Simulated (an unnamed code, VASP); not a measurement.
# AlN in two plane-wave programs, part 2 of 2

One calculation is typed for both programs; each brings its own data sets. How far apart do they land? The cell is taken from a series of runs on this material, whose earlier steps may have relaxed, scaled, displaced or heated it; both programs get it as it stands.

VASP 6.6.1 and the unnamed code.

So far: The starting structure; the unnamed code: zone-centre phonons, LDA.

### Step 3. VASP: zone-centre phonons, LDA

Level of this step: LDA; plane waves and PAW (Al, N) (VASP).

The same cell, functional (in two slightly different forms) and mesh now go to VASP, with its own data sets.

Lines of VASP's logs that name or quote its potential files are left out.

Contents of INCAR:

```
SYSTEM = AlN
PREC = Accurate
ENCUT = 600
EDIFF = 1E-08
NELM = 120
ISMEAR = 0
SIGMA = 0.01
LREAL = .FALSE.
ALGO = Normal
GGA = PW92
NBANDS = 10
LORBIT = 11
LWAVE = .FALSE.
LCHARG = .FALSE.
ISIF = 2
IBRION = 8
LEPSILON = .TRUE.
LASPH = .TRUE.
GGA_COMPAT = .FALSE.
EFERMI = MIDGAP
KPAR = 2
```

Contents of POSCAR:

```
AlN
1.0
   -2.0018545798      0.0000000000      2.0018545798
    0.0000000000      2.0018545798      2.0018545798
   -2.0018545798      2.0018545798      0.0000000000
Al N
1 1
Direct
    0.5000000000      0.5000000000      0.5000000000
    0.0000000000      0.0000000000      0.0000000000
```

Contents of KPOINTS:

```
Automatic mesh
0
Gamma
8 8 8
0 0 0
```

The projector-augmented-wave data sets are Al and N (LDA family, release 64).

Command:

```console
> mpirun -np 2 vasp_std
```

Output:

```text
[banner, memory and clock lines left out]
running    2 mpi-ranks, on    1 nodes
 distrk:  each k-point on    1 cores,    2 groups
 distr:  one band on    1 cores,    1 groups

 POSCAR found type information on POSCAR AlN
 POSCAR found :  2 types and       2 ions
|                                                                             |
|               ----> ADVICE to this user running VASP <----                  |
|                                                                             |
|     You enforced a specific xc type in the INCAR file but a different       |
|     [... a line on the potential file left out ...]
|     I HOPE YOU KNOW WHAT YOU ARE DOING!                                     |
|                                                                             |

 LDA part: xc-table for (Slater(with rela. corr.)+PW92), standard interpolation
 POSCAR, INCAR and KPOINTS ok, starting setup
 FFT: planning ... GRIDC
 FFT: planning ... GRID_SOFT
 FFT: planning ... GRID
 WAVECAR not read
 entering main loop
       N       E                     dE             d eps       ncg     rms          rms(c)
DAV:   1     0.677465091727E+01    0.67747E+01   -0.47067E+03   580   0.847E+02
DAV:   2    -0.176272073436E+02   -0.24402E+02   -0.22096E+02   754   0.124E+02
DAV:   3    -0.181570752014E+02   -0.52987E+00   -0.52890E+00   692   0.164E+01
DAV:   4    -0.181583489744E+02   -0.12738E-02   -0.12737E-02   658   0.941E-01
DAV:   5    -0.181583556425E+02   -0.66681E-05   -0.66681E-05   670   0.686E-02    0.781E+00
DAV:   6    -0.162995840968E+02    0.18588E+01   -0.84470E+00   598   0.165E+01    0.281E+00
DAV:   7    -0.162598549663E+02    0.39729E-01   -0.12764E-01   658   0.280E+00    0.172E+00
DAV:   8    -0.162407177242E+02    0.19137E-01   -0.12665E-02   590   0.113E+00    0.238E-01
DAV:   9    -0.162406479473E+02    0.69777E-04   -0.41431E-04   662   0.126E-01    0.145E-01
DAV:  10    -0.162406490363E+02   -0.10889E-05   -0.13209E-05   622   0.308E-02    0.207E-02
DAV:  11    -0.162406488403E+02    0.19598E-06   -0.22913E-07   700   0.445E-03    0.449E-03
DAV:  12    -0.162406488345E+02    0.57482E-08   -0.20276E-08   602   0.101E-03
   1 F= -.16240649E+02 E0= -.16240649E+02  d E =0.000000E+00
 Linear response reoptimize wavefunctions to high precision
DAV:   1    -0.162406488346E+02   -0.31605E-10   -0.36671E-10   428   0.147E-04
 Linear response G [H, r] |phi>, progress :
  Direction:   1
       N       E                     dE             d eps       ncg     rms
RMM:   1    -0.356404035112E+02   -0.35640E+02   -0.18047E+01  1369   0.472E+01
RMM:   2    -0.316889755178E+02    0.39514E+01   -0.11478E+00   915   0.868E+00
RMM:   3    -0.316953102983E+02   -0.63348E-02   -0.65641E-03   957   0.640E-01
RMM:   4    -0.316953716848E+02   -0.61387E-04   -0.62720E-05   988   0.644E-02
RMM:   5    -0.316953722892E+02   -0.60440E-06   -0.85329E-07   997   0.711E-03
RMM:   6    -0.316953722986E+02   -0.93770E-08    0.75033E-08  1022   0.840E-04
 Linear response G [H, r] |phi>, progress :
  Direction:   2
       N       E                     dE             d eps       ncg     rms
RMM:   1    -0.349391573728E+02   -0.34939E+02    0.18208E+01  1372   0.491E+01
RMM:   2    -0.320681241006E+02    0.28710E+01   -0.14040E+00   918   0.916E+00
RMM:   3    -0.320727947492E+02   -0.46706E-02   -0.94588E-03   959   0.717E-01
RMM:   4    -0.320728539103E+02   -0.59161E-04   -0.90420E-05   992   0.729E-02
RMM:   5    -0.320728548620E+02   -0.95171E-06   -0.11157E-06  1002   0.816E-03
RMM:   6    -0.320728548828E+02   -0.20753E-07   -0.20121E-08  1017   0.974E-04
RMM:   7    -0.320728548712E+02    0.11611E-07    0.48754E-07   900   0.148E-04
RMM:   8    -0.320728547123E+02    0.15891E-06    0.17903E-06   760   0.667E-05
RMM:   9    -0.320728547126E+02   -0.31706E-09    0.29700E-07   707   0.634E-05
RMM:  10    -0.320728547126E+02   -0.67359E-11   -0.11098E-06   613   0.638E-05
RMM:  11    -0.320728547126E+02    0.10154E-10   -0.58480E-07   533   0.643E-05
 Linear response G [H, r] |phi>, progress :
  Direction:   3
       N       E                     dE             d eps       ncg     rms
RMM:   1    -0.261272084425E+02   -0.26127E+02    0.95664E+01  1226   0.475E+01
RMM:   2    -0.236789010855E+02    0.24483E+01   -0.10076E+00   907   0.776E+00
RMM:   3    -0.236821133511E+02   -0.32123E-02   -0.60656E-03   951   0.557E-01
RMM:   4    -0.236821336284E+02   -0.20277E-04   -0.60007E-05   965   0.560E-02
RMM:   5    -0.236821340776E+02   -0.44917E-06   -0.78030E-07   969   0.614E-03
RMM:   6    -0.236821340850E+02   -0.74220E-08    0.11506E-07   958   0.742E-04
RMM:   7    -0.236821340834E+02    0.16397E-08    0.71854E-07   798   0.112E-04
RMM:   8    -0.236821340887E+02   -0.53582E-08    0.21373E-06   700   0.549E-05
RMM:   9    -0.236821340885E+02    0.23543E-09    0.26768E-07   627   0.540E-05
RMM:  10    -0.236821340885E+02   -0.33289E-10    0.23599E-07   553   0.541E-05
RMM:  11    -0.236821340886E+02   -0.39147E-10   -0.25514E-08   422   0.541E-05
 Linear response to external field (no local field effect), progress :
  Direction:   1
       N       E                     dE             d eps       ncg     rms          rms(c)
RMM:   1    -0.224502284516E+00   -0.22450E+00   -0.80043E-01  1240   0.210E+00
RMM:   2    -0.226397051451E+00   -0.18948E-02   -0.12579E-03   922   0.212E-01
[...]
RMM:   1    -0.108872484224E+00   -0.10887E+00   -0.29721E-01  1222   0.158E+00
RMM:   2    -0.109886656022E+00   -0.10142E-02   -0.53114E-04   922   0.142E-01
RMM:   3    -0.109891504962E+00   -0.48489E-05   -0.29561E-06   939   0.111E-02
RMM:   4    -0.109891532893E+00   -0.27931E-07   -0.33336E-08   912   0.110E-03
RMM:   5    -0.109891533301E+00   -0.40822E-09   -0.44689E-10   767   0.126E-04
 change of polarisation eV/A/(eV/A) component  3 :     0.045     0.039     0.220
 dielectric tensor                  component  3 :     0.503     0.441     3.479
 Linear response to external field, progress :
  Direction:   1
       N       E                     dE             d eps       ncg     rms          rms(c)
RMM:   1    -0.187117944263E+00   -0.18712E+00   -0.63663E-01  2535   0.196E+00
RMM:   2    -0.188748907378E+00   -0.16310E-02   -0.99242E-04  1864   0.187E-01    0.647E-01
RMM:   3    -0.183832757098E+00    0.49162E-02   -0.20469E-03  1810   0.316E-01    0.380E-01
RMM:   4    -0.189212291752E+00   -0.53795E-02   -0.27487E-03  1823   0.376E-01    0.499E-02
RMM:   5    -0.190104148837E+00   -0.89186E-03   -0.43243E-05  1916   0.563E-02    0.693E-03
RMM:   6    -0.190184265315E+00   -0.80116E-04   -0.18712E-07  1936   0.398E-03    0.299E-03
RMM:   7    -0.190201922425E+00   -0.17657E-04   -0.45223E-08  1952   0.162E-03    0.178E-04
RMM:   8    -0.190203209574E+00   -0.12871E-05   -0.17570E-10  1778   0.124E-04    0.638E-05
RMM:   9    -0.190203340231E+00   -0.13066E-06   -0.19435E-12  1104   0.379E-05    0.461E-06
 change of polarisation eV/A/(eV/A) component  1 :     0.358    -0.128     0.011
 dielectric tensor                  component  1 :     5.041    -1.447     0.128
 Linear response to external field, progress :
  Direction:   2
       N       E                     dE             d eps       ncg     rms          rms(c)
RMM:   1    -0.187322831407E+00   -0.18732E+00   -0.63867E-01  2521   0.195E+00
RMM:   2    -0.188749249888E+00   -0.14264E-02   -0.98603E-04  1867   0.185E-01    0.647E-01
RMM:   3    -0.183832944454E+00    0.49163E-02   -0.20440E-03  1800   0.316E-01    0.380E-01
RMM:   4    -0.189212447269E+00   -0.53795E-02   -0.27453E-03  1811   0.376E-01    0.499E-02
RMM:   5    -0.190104239673E+00   -0.89179E-03   -0.43258E-05  1905   0.563E-02    0.694E-03
RMM:   6    -0.190184232785E+00   -0.79993E-04   -0.18758E-07  1935   0.398E-03    0.300E-03
RMM:   7    -0.190201972853E+00   -0.17740E-04   -0.45071E-08  1945   0.162E-03    0.178E-04
RMM:   8    -0.190203238152E+00   -0.12653E-05   -0.75826E-11  1749   0.123E-04    0.650E-05
RMM:   9    -0.190203390117E+00   -0.15197E-06   -0.11182E-11  1117   0.381E-05    0.464E-06
 change of polarisation eV/A/(eV/A) component  2 :    -0.139     0.358     0.033
 dielectric tensor                  component  2 :    -1.565     5.041     0.368
 Linear response to external field, progress :
  Direction:   3
       N       E                     dE             d eps       ncg     rms          rms(c)
RMM:   1    -0.187122664689E+00   -0.18712E+00   -0.63667E-01  2533   0.196E+00
RMM:   2    -0.188749026555E+00   -0.16264E-02   -0.98524E-04  1869   0.187E-01    0.647E-01
RMM:   3    -0.183832832708E+00    0.49162E-02   -0.20464E-03  1810   0.316E-01    0.380E-01
RMM:   4    -0.189212440817E+00   -0.53796E-02   -0.27487E-03  1826   0.376E-01    0.499E-02
RMM:   5    -0.190104116285E+00   -0.89168E-03   -0.43345E-05  1917   0.563E-02    0.694E-03
RMM:   6    -0.190184301580E+00   -0.80185E-04   -0.18828E-07  1938   0.399E-03    0.299E-03
RMM:   7    -0.190201922261E+00   -0.17621E-04   -0.45262E-08  1954   0.162E-03    0.178E-04
RMM:   8    -0.190203230681E+00   -0.13084E-05   -0.18151E-10  1772   0.124E-04    0.640E-05
RMM:   9    -0.190203352525E+00   -0.12184E-06   -0.18871E-12  1103   0.377E-05    0.459E-06
 change of polarisation eV/A/(eV/A) component  3 :    -0.092     0.018     0.358
 dielectric tensor                  component  3 :    -1.042     0.201     5.041
 Linear response DOF=           2
 Linear response progress:
  Degree of freedom:   1/  2
       N       E                     dE             d eps       ncg     rms          rms(c)
RMM:   1    -0.531027203798E-02   -0.53103E-02    0.34381E-03  2587   0.669E-01
RMM:   2    -0.495333742455E-02    0.35693E-03   -0.14863E-04  1793   0.103E-01    0.691E-02
RMM:   3    -0.488110896713E-02    0.72228E-04   -0.52563E-05  1858   0.471E-02    0.358E-02
RMM:   4    -0.489862474300E-02   -0.17516E-04   -0.38423E-05  1855   0.399E-02    0.686E-03
RMM:   5    -0.489893095981E-02   -0.30622E-06   -0.37021E-07  1882   0.479E-03    0.744E-04
RMM:   6    -0.489855613040E-02    0.37483E-06   -0.19771E-09  1903   0.406E-04    0.300E-04
RMM:   7    -0.489794741928E-02    0.60871E-06   -0.90257E-10  1888   0.234E-04    0.146E-05
RMM:   8    -0.489798408811E-02   -0.36669E-07   -0.39149E-11  1985   0.218E-05    0.686E-06
RMM:   9    -0.489798675541E-02   -0.26673E-08   -0.12967E-10  1938   0.609E-06    0.470E-07
 first order change of Fermi-energy   0.19094E-04
 force on displaced ion       1 direction 1 :  -8.155   0.000   0.000
 Born effective charge ion    1 direction 1 :   2.931   0.000   0.000
 Linear response progress:
  Degree of freedom:   2/  2
       N       E                     dE             d eps       ncg     rms          rms(c)
RMM:   1    -0.229044808748E+00   -0.22904E+00    0.19070E-01  2256   0.321E+00
RMM:   2    -0.230718235821E+00   -0.16734E-02   -0.19412E-03  1823   0.376E-01    0.186E-01
RMM:   3    -0.231657942095E+00   -0.93971E-03   -0.57148E-04  1669   0.173E-01    0.936E-02
RMM:   4    -0.233622332904E+00   -0.19644E-02   -0.49473E-04  1680   0.158E-01    0.225E-02
RMM:   5    -0.233692110873E+00   -0.69778E-04   -0.11346E-05  1911   0.276E-02    0.155E-03
RMM:   6    -0.233704140579E+00   -0.12030E-04   -0.62088E-08  1915   0.207E-03    0.745E-04
RMM:   7    -0.233706034265E+00   -0.18937E-05   -0.47177E-09  1951   0.552E-04    0.712E-05
RMM:   8    -0.233705113947E+00    0.92032E-06   -0.89114E-11  1993   0.605E-05    0.348E-05
RMM:   9    -0.233704963678E+00    0.15027E-06   -0.70813E-11  2060   0.152E-05    0.127E-06
RMM:  10    -0.233704990992E+00   -0.27314E-07   -0.17186E-10  1767   0.432E-06    0.430E-07
RMM:  11    -0.233704991057E+00   -0.64677E-10    0.27194E-09  1290   0.332E-06    0.112E-07
 first order change of Fermi-energy  -0.86617E-03
 force on displaced ion       2 direction 1 :  -8.157   0.000   0.000
 Born effective charge ion    2 direction 1 :  -2.943   0.000   0.000
 Born effective charges drift removed
 Linear response finished
```

OUTCAR, selected parts (step 3):

```text
ion  position               nearest neighbor table
   1  0.500  0.500  0.500-   2 2.00   2 2.00   2 2.00   2 2.00   2 2.00   2 2.00
   2  0.000  0.000  0.000-   1 2.00   1 2.00   1 2.00   1 2.00   1 2.00   1 2.00

  LATTYP: Found a face centered cubic cell.
 ALAT       =     4.0037091596

 Subroutine GETGRP returns: Found 48 space group operations
 (whereof 48 operations were pure point group operations)

The static configuration has the point symmetry O_h .

 Found     29 irreducible k-points:

   k-points           NKPTS =     29   k-points in BZ     NKDIM =     29   number of bands    NBANDS=     10

   dimension x,y,z NGX =    24 NGY =   24 NGZ =   24
   dimension x,y,z NGXF=    48 NGYF=   48 NGZF=   48

   ENCUT  =  600.0 eV  44.10 Ry    6.64 a.u.   5.65  5.65  5.65*2*pi/ulx,y,z

   NELECT =       8.0000    total number of electrons

 k-points in reciprocal lattice and weights: Automatic mesh
   0.00000000  0.00000000  0.00000000       0.002
   0.12500000  0.00000000  0.00000000       0.016
   0.25000000  0.00000000  0.00000000       0.016
   0.37500000  0.00000000  0.00000000       0.016
   0.50000000  0.00000000  0.00000000       0.008
   0.12500000  0.12500000  0.00000000       0.012
   0.25000000  0.12500000  0.00000000       0.047
   0.37500000  0.12500000  0.00000000       0.047
   0.50000000  0.12500000  0.00000000       0.047
[...]
-0.37500000  0.50000000  0.12500000       0.023
  -0.25000000  0.50000000  0.25000000       0.012

 average (electrostatic) potential at core
       1 -66.9967       2 -56.5013

  Total        0.1731082      0.1731082      0.1731082      0.0000000     -0.0000000      0.0000000
  in kB       17.2862434     17.2862434     17.2862434      0.0000000     -0.0000000      0.0000000
  external PRESSURE =      17.2862434 kB  Pullay stress =       0.0000000 kB

  energy-cutoff  :      600.00
  volume of cell :       16.04
      direct lattice vectors                 reciprocal lattice vectors
    -2.001854580  0.000000000  2.001854580    -0.249768392 -0.249768392  0.249768392
     0.000000000  2.001854580  2.001854580     0.249768392  0.249768392  0.249768392
    -2.001854580  2.001854580  0.000000000    -0.249768392  0.249768392 -0.249768392

 POSITION                                       TOTAL-FORCE (eV/Angst)
 -----------------------------------------------------------------------------------
     -2.00185      2.00185      2.00185         0.000000     -0.000000      0.000000
      0.00000      0.00000      0.00000        -0.000000      0.000000     -0.000000
 -----------------------------------------------------------------------------------
    total drift:                                0.000000      0.000000     -0.000000

 MACROSCOPIC STATIC DIELECTRIC TENSOR (including local field effects in DFT)
 ------------------------------------------------------
           5.041260    -0.000000     0.000000
           0.000000     5.041260    -0.000000
           0.000000     0.000000     5.041260
 ------------------------------------------------------

 PIEZOELECTRIC TENSOR (including local field effects)  for field in x, y, z        (C/m^2)
          XX          YY          ZZ          XY          YZ          ZX
  --------------------------------------------------------------------------------
  x     0.00000     0.00000     0.00000     0.00000     0.00000     0.00000
  y     0.00000     0.00000     0.00000     0.00000     0.00000     0.00000
  z     0.00000     0.00000     0.00000     0.00000     0.00000     0.00000

 BORN EFFECTIVE CHARGES (including local field effects) (in |e|, cummulative output)
 ---------------------------------------------------------------------------------
 ion    1
    1     2.93688     0.00000     0.00000
    2    -0.00000     2.93688    -0.00000
    3     0.00000     0.00000     2.93688
 ion    2
    1    -2.93688    -0.00000    -0.00000
    2     0.00000    -2.93688     0.00000
    3    -0.00000    -0.00000    -2.93688

 Eigenvectors and eigenvalues of the dynamical matrix
 ----------------------------------------------------

   1 f  =   14.705721 THz    92.398769 2PiTHz  490.530045 cm-1    60.817947 meV
             X         Y         Z           dx          dy          dz
     -2.001855  2.001855  2.001855     0.584458   -0.000000   -0.000000
      0.000000  0.000000  0.000000    -0.811424    0.000000    0.000000

   2 f  =   14.705721 THz    92.398769 2PiTHz  490.530045 cm-1    60.817947 meV
             X         Y         Z           dx          dy          dz
     -2.001855  2.001855  2.001855     0.000000    0.000000   -0.584458
      0.000000  0.000000  0.000000     0.000000    0.000000    0.811424

   3 f  =   14.705721 THz    92.398769 2PiTHz  490.530045 cm-1    60.817947 meV
             X         Y         Z           dx          dy          dz
     -2.001855  2.001855  2.001855     0.000000   -0.584458   -0.000000
      0.000000  0.000000  0.000000     0.000000    0.811424    0.000000

   4 f/i=    0.000720 THz     0.004527 2PiTHz    0.024033 cm-1     0.002980 meV
             X         Y         Z           dx          dy          dz
     -2.001855  2.001855  2.001855     0.198281    0.786825   -0.000000
      0.000000  0.000000  0.000000     0.142819    0.566740    0.000000

   5 f/i=    0.000720 THz     0.004527 2PiTHz    0.024033 cm-1     0.002980 meV
             X         Y         Z           dx          dy          dz
     -2.001855  2.001855  2.001855     0.000000    0.000000    0.811424
      0.000000  0.000000  0.000000     0.000000    0.000000    0.584458

   6 f/i=    0.000720 THz     0.004527 2PiTHz    0.024033 cm-1     0.002980 meV
             X         Y         Z           dx          dy          dz
     -2.001855  2.001855  2.001855     0.786825   -0.198281    0.000000
      0.000000  0.000000  0.000000     0.566740   -0.142819    0.000000

 MACROSCOPIC STATIC DIELECTRIC TENSOR IONIC CONTRIBUTION
 ------------------------------------------------------
          11.926924     0.000000     0.000000
           0.000000    11.926924     0.000000
           0.000000     0.000000    11.926924
 ------------------------------------------------------

 ELASTIC MODULI CONTR FROM IONIC RELAXATION (kBar)
 Direction    XX          YY          ZZ          XY          YZ          ZX
 --------------------------------------------------------------------------------
 XX           0.0000      0.0000      0.0000      0.0000      0.0000      0.0000
 YY           0.0000      0.0000      0.0000      0.0000      0.0000      0.0000
 ZZ           0.0000      0.0000      0.0000      0.0000      0.0000      0.0000
 XY           0.0000      0.0000      0.0000      0.0000      0.0000      0.0000
 YZ           0.0000      0.0000      0.0000      0.0000      0.0000      0.0000
 ZX           0.0000      0.0000      0.0000      0.0000      0.0000      0.0000
 --------------------------------------------------------------------------------

 PIEZOELECTRIC TENSOR IONIC CONTR  for field in x, y, z        (C/m^2)
          XX          YY          ZZ          XY          YZ          ZX
  --------------------------------------------------------------------------------
  x     0.00000     0.00000     0.00000     0.00000     0.00000     0.00000
  y     0.00000     0.00000     0.00000     0.00000     0.00000     0.00000
  z     0.00000     0.00000     0.00000     0.00000     0.00000     0.00000
```

### Step 4. Side by side

Known differences besides the potentials themselves: fixed occupations in the unnamed code, narrow Gaussian smearing in VASP; VASP's run holds the zone centre alone; VASP's response is taken on the typed mesh, the unnamed code refines its own for the field response alone; the cutoff is 1142.88 eV in the unnamed code and 600 eV in VASP; VASP's log shows a relativistic correction to its local exchange, the unnamed code's none. Total energies have different zeros and are not compared.

The two programs side by side:

```csv
quantity,unnamed code,VASP,difference
ε∞ xx,4.95,5.04,-1.72 %
ε∞ yy,4.95,5.04,-1.72 %
ε∞ zz,4.95,5.04,-1.72 %
Born charge of Al1 (mean of the diagonal) (e),2.93,2.94,-0.01
Born charge of N2 (mean of the diagonal) (e),-2.93,-2.94,+0.01
optical mode 1 to 3 (cm⁻¹),483.4,490.5,-1.45 %
```

Modes are paired by rising frequency, not by their patterns, so a pair may set unlike modes beside each other; they are those without the splitting of longitudinal modes.

### Step 5. Results

```
r.m.s. difference of the optical zone-centre modes, each program's sorted by frequency (zone-centre phonons, LDA) : 7.1 cm⁻¹
difference in ε∞ xx (zone-centre phonons, LDA)                                                                    : -1.7 %
```

**Reading.** The r.m.s. difference of the optical zone-centre modes, each program's sorted by frequency is 7.1 cm⁻¹ (zone-centre phonons, LDA). Among the rows given in per cent, the largest difference of the zone-centre phonons, LDA pair is in ε∞ xx, -1.7 %. How closely two codes agree says nothing of how well the functional describes the real material.

[Lines on the potential files, build, host, timing and source positions are cut from VASP's logs without a mark.]

[Logs are printed without paths, hosts, clocks, repeated set-up lines and the standing remarks that a program may print on its own settings, such as how far it seeks lower states.]

[Hosts, paths, dates, database ids (printed as entryN), source tags and the programs' standing remarks are cut or masked in the printed files.]

[VASP runs that did not converge can be left out without a line of their own.]
